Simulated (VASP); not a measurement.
# MnBe3 (Pm-3m) in VASP: notebook, part 2 of 2

VASP 6.6.1. Earlier steps stand in the parts before.

### Step 3. Single point, r2SCAN, collinear spin

Contents of POSCAR:

```
MnBe3
1.0
    3.2517445267      0.0000000000      0.0000000000
    0.0000000000      3.2517445267      0.0000000000
    0.0000000000      0.0000000000      3.2517445267
Be Mn
3 1
Direct
    0.0000000000      0.5000000000      0.5000000000
    0.5000000000      0.0000000000      0.5000000000
    0.5000000000      0.5000000000      0.0000000000
    0.0000000000      0.0000000000      0.0000000000
```

Contents of INCAR.step1:

```
SYSTEM = MnBe3
PREC = Accurate
ENCUT = 520
ISMEAR = 0
SIGMA = 0.05
LREAL = .FALSE.
LASPH = .TRUE.
NELM = 150
ISPIN = 2
MAGMOM = -0.08 -0.08 -0.08 1.58
LMAXMIX = 4
NBANDS = 22
GGA = PE
ALGO = Normal
EDIFF = 1E-4
LWAVE = .TRUE.
LCHARG = .FALSE.
```

Contents of INCAR.step2:

```
SYSTEM = MnBe3
PREC = Accurate
ENCUT = 520
EDIFF = 1E-6
ISMEAR = 0
SIGMA = 0.05
LREAL = .FALSE.
LASPH = .TRUE.
NELM = 150
ALGO = Normal
ISIF = 2
LWAVE = .FALSE.
LCHARG = .FALSE.
ISPIN = 2
MAGMOM = -0.08 -0.08 -0.08 1.58
LORBIT = 11
LMAXMIX = 4
METAGGA = R2SCAN
LMIXTAU = .TRUE.
NBANDS = 22
ISTART = 1
```

Contents of KPOINTS:

```
regular mesh
0
G
  10 10 10
  0 0 0
```

Potentials or basis: VASP PAW PBE potentials, release 64 (Be, Mn_pv).

Started as:

```console
$ cat potpaw_PBE.64/Be/POTCAR potpaw_PBE.64/Mn_pv/POTCAR > POTCAR
$ cp INCAR.step1 INCAR
$ mpirun -np 1 vasp_std > vasp.out
$ cp INCAR.step2 INCAR
$ mpirun -np 1 vasp_std > vasp.out
```

OUTCAR:

```text
SYSTEM = MnBe3
   PREC = Accurate
   ENCUT = 520
   EDIFF = 1E-6
   ISMEAR = 0
   LREAL = .FALSE.
   LASPH = .TRUE.
   NELM = 150
   ISIF = 2
   ISPIN = 2
   LORBIT = 11
   METAGGA = R2SCAN
   ISTART = 1

 ion  position               nearest neighbor table
   1  0.000  0.500  0.500-   2 2.30   3 2.30   4 2.30   3 2.30   4 2.30   2 2.30   4 2.30   4 2.30
                             2 2.30   3 2.30   3 2.30   2 2.30
   2  0.500  0.000  0.500-   1 2.30   3 2.30   4 2.30   3 2.30   4 2.30   1 2.30   3 2.30   3 2.30
                             1 2.30   4 2.30   4 2.30   1 2.30
   3  0.500  0.500  0.000-   1 2.30   2 2.30   4 2.30   1 2.30   2 2.30   2 2.30   4 2.30   2 2.30
                             1 2.30   4 2.30   1 2.30   4 2.30
   4  0.000  0.000  0.000-   1 2.30   2 2.30   3 2.30   1 2.30   2 2.30   1 2.30   3 2.30   1 2.30
                             2 2.30   3 2.30   2 2.30   3 2.30

  LATTYP: Found a simple cubic cell.
 ALAT       =     3.2517445267

  Lattice vectors:

 A1 = (   3.2517445267,   0.0000000000,   0.0000000000)
 A2 = (   0.0000000000,   3.2517445267,   0.0000000000)
 A3 = (   0.0000000000,   0.0000000000,   3.2517445267)

Analysis of symmetry for initial positions (statically):
=====================================================================
 Subroutine PRICEL returns:
 Original cell was already a primitive cell.

 Routine SETGRP: Setting up the symmetry group for a
 simple cubic supercell.

 Subroutine GETGRP returns: Found 48 space group operations
 (whereof 48 operations were pure point group operations)
 out of a pool of 48 trial point group operations.

The static configuration has the point symmetry O_h .

Analysis of symmetry for dynamics (positions and initial velocities):
=====================================================================
 Subroutine PRICEL returns:
 Original cell was already a primitive cell.

 Routine SETGRP: Setting up the symmetry group for a
 simple cubic supercell.

 Subroutine GETGRP returns: Found 48 space group operations
 (whereof 48 operations were pure point group operations)
 out of a pool of 48 trial point group operations.

The dynamic configuration has the point symmetry O_h .

Analysis of structural, dynamic, and magnetic symmetry:
=====================================================================
 Subroutine PRICEL returns:
 Original cell was already a primitive cell.

 Routine SETGRP: Setting up the symmetry group for a
 simple cubic supercell.

 Subroutine GETGRP returns: Found 48 space group operations
 (whereof 48 operations were pure point group operations)
 out of a pool of 48 trial point group operations.

The overall configuration has the point symmetry O_h .

 Subroutine INISYM returns: Found 48 space group operations
 (whereof 48 operations are pure point group operations),
 and found     1 'primitive' translations

----------------------------------------------------------------------------------------

                                     Primitive cell

  volume of cell :      34.3834

  direct lattice vectors                    reciprocal lattice vectors
     3.251744527  0.000000000  0.000000000     0.307527234  0.000000000  0.000000000
     0.000000000  3.251744527  0.000000000     0.000000000  0.307527234  0.000000000
     0.000000000  0.000000000  3.251744527     0.000000000  0.000000000  0.307527234

  length of vectors
     3.251744527  3.251744527  3.251744527     0.307527234  0.307527234  0.307527234
[... 87 lines left out ...]
   EDIFFG = 0.1E-04   stopping-criterion for IOM
   NSW    =      0    number of steps for IOM
   IBRION =     -1    ionic relax: 0-MD 1-quasi-New 2-CG
   NFREE  =      0    steps in history (QN), initial steepest desc. (CG)
   ISIF   =      2    stress and relaxation
   ISYM   =      2    0-nonsym 1-usesym 2-fastsym
   POTIM  = 0.5000    time-step for ionic-motion
   TEBEG  =    0.0;   TEEND  =   0.0 temperature during run
   PSTRESS=    0.0 pullay stress
   NELECT =      19.0000    total number of electrons
   NUPDOWN=      -1.0000    fix difference up-down
   EMIN   =  10.00;   EMAX   =-10.00  energy-range for DOS
   EFERMI =   0.00;   METHOD = LEGACY
   ISMEAR =     0;   SIGMA  =   0.05  broadening in eV -4-tet -1-fermi 0-gaus
   EFERMI_NEDOS =   21; number of points for ismear=-14 and -15
   IALGO  =     38    algorithm
   IMIX   =      4    mixing-type and parameters
     AMIX     =   0.40;   BMIX     =  1.00
     AMIX_MAG =   1.60;   BMIX_MAG =  1.00
  volume/ion in A,a.u.               =       8.60        58.01
  Fermi-wavevector in a.u.,A,eV,Ry     =   1.343413  2.538683 24.555238  1.804759
  Thomas-Fermi vector in A             =   2.471489
   LORBIT       =     11    0 simple, 1 ext, 2 COOP (PROOUT), +10 PAW based schemes
   METAGGA = R2SCAN    functional components
   LHFCALC =     F    Hartree Fock is set to
   AEXX    =    0.0000 exact exchange contribution
   IVDW    =     0    specifies the selected vdW correction
   LEPSILON=     F    determine dielectric tensor
   LRPA    =     F    only Hartree local field effects (RPA)
 spin polarized calculation
 Gauss-broadening in eV      SIGMA  =   0.05
  energy-cutoff  :      520.00
  volume of cell :       34.38
 maximum number of plane-waves:       952
   NGX = 13   NGY = 13   NGZ = 13

 number of electron      19.0000019 magnetization       1.2935833

 Free energy of the ion-electron system (eV)
  ---------------------------------------------------
  ext. energy  EPLUGINS =         0.00000000
  ---------------------------------------------------
  free energy    TOTEN  =       -28.27458188 eV

  energy without entropy =      -28.27367373  energy(sigma->0) =      -28.27412781

 E-fermi :   7.4626     XC(G=0): -12.5435

 val. band max:        7.4390570151   @ k =   0.4000   0.2000   0.0000
 cond. band min:       7.4634292421   @ k =   0.5000   0.2000   0.0000
 fundamental gap:      0.0243722270
 Fermi energy:         7.4626218093

 spin component 1

 k-point     1 :       0.0000    0.0000    0.0000
  band No.  band energies     occupation
      1     -42.8809      1.00000
      2     -42.8809      1.00000
      3     -42.8809      1.00000
      4      -3.0197      1.00000
      5       4.3502      1.00000
      6       4.3502      1.00000
[... 565 lines left out ...]
     20      21.9250      0.00000
     21      22.7547      0.00000

 [... further k-points ...]

 spin component 2

 k-point     1 :       0.0000    0.0000    0.0000
  band No.  band energies     occupation
      1     -40.5326      1.00000
      2     -40.5326      1.00000
      3     -40.5326      1.00000
      4      -3.2326      1.00000
      5       6.1337      1.00000
      6       6.1339      1.00000
[... 565 lines left out ...]
     20      21.8297      0.00000
     21      22.8413      0.00000

 [... further k-points ...]

 [bands above 21 left out]

------------------------ aborting loop because EDIFF is reached ----------------------------------------

  FORCE on cell =-STRESS in cart. coord.  units (eV):
  Direction    XX          YY          ZZ          XY          YZ          ZX
  --------------------------------------------------------------------------------------
  -------------------------------------------------------------------------------------
  Total        0.0951629      0.0951629      0.0951629      0.0000000      0.0000000     -0.0000000
  in kB        4.4343401      4.4343401      4.4343401      0.0000000      0.0000000     -0.0000000
  external PRESSURE =       4.4343401 kB  Pullay stress =       0.0000000 kB

 VOLUME and BASIS-vectors are now :
 -----------------------------------------------------------------------------
  energy-cutoff  :      520.00
  volume of cell :       34.38
      direct lattice vectors                 reciprocal lattice vectors
     3.251744527  0.000000000  0.000000000     0.307527234  0.000000000  0.000000000
     0.000000000  3.251744527  0.000000000     0.000000000  0.307527234  0.000000000
     0.000000000  0.000000000  3.251744527     0.000000000  0.000000000  0.307527234

 POSITION                                       TOTAL-FORCE (eV/Angst)
 -----------------------------------------------------------------------------------
      0.00000      1.62587      1.62587         0.000000      0.000000      0.000000
      1.62587      0.00000      1.62587         0.000000      0.000000      0.000000
      1.62587      1.62587      0.00000         0.000000      0.000000      0.000000
      0.00000      0.00000      0.00000         0.000000      0.000000      0.000000
 -----------------------------------------------------------------------------------
    total drift:                                0.000000      0.000000      0.000000

  FREE ENERGIE OF THE ION-ELECTRON SYSTEM (eV)
  ---------------------------------------------------
  free  energy   TOTEN  =       -28.2745818840 eV

  energy  without entropy=      -28.2736737319  energy(sigma->0) =      -28.27412781

 total charge

# of ion       s       p       d       tot
------------------------------------------
    1        0.457   0.734   0.000   1.191
    2        0.457   0.734   0.000   1.191
    3        0.457   0.734   0.000   1.191
    4        0.371   6.371   5.262  12.004
--------------------------------------------------
tot          1.742   8.574   5.262  15.578

 magnetization (x)

# of ion       s       p       d       tot
------------------------------------------
    1       -0.020  -0.065   0.000  -0.085
    2       -0.020  -0.065   0.000  -0.085
    3       -0.020  -0.065   0.000  -0.085
    4        0.013  -0.012   1.649   1.650
--------------------------------------------------
tot         -0.048  -0.206   1.649   1.395
```

Wall time 4.2 min (1 thread of Intel Xeon Platinum 8259CL at 2.50GHz (Skylake/Cascade Lake), shared host); peak memory 0.2 GiB.

What came out:

```
Free energy                                           : -28.2746 eV
Pressure                                              : 0.4 GPa
Net moment                                            : 1.29 μB per cell
Site moments                                          : Be -0.09; Mn +1.65 μB
Valence electrons inside the program's atomic spheres : Be 1.19; Mn 12.00
```

Caveat: the PAW data sets were made with another functional, which shifts forces and pressure a little.
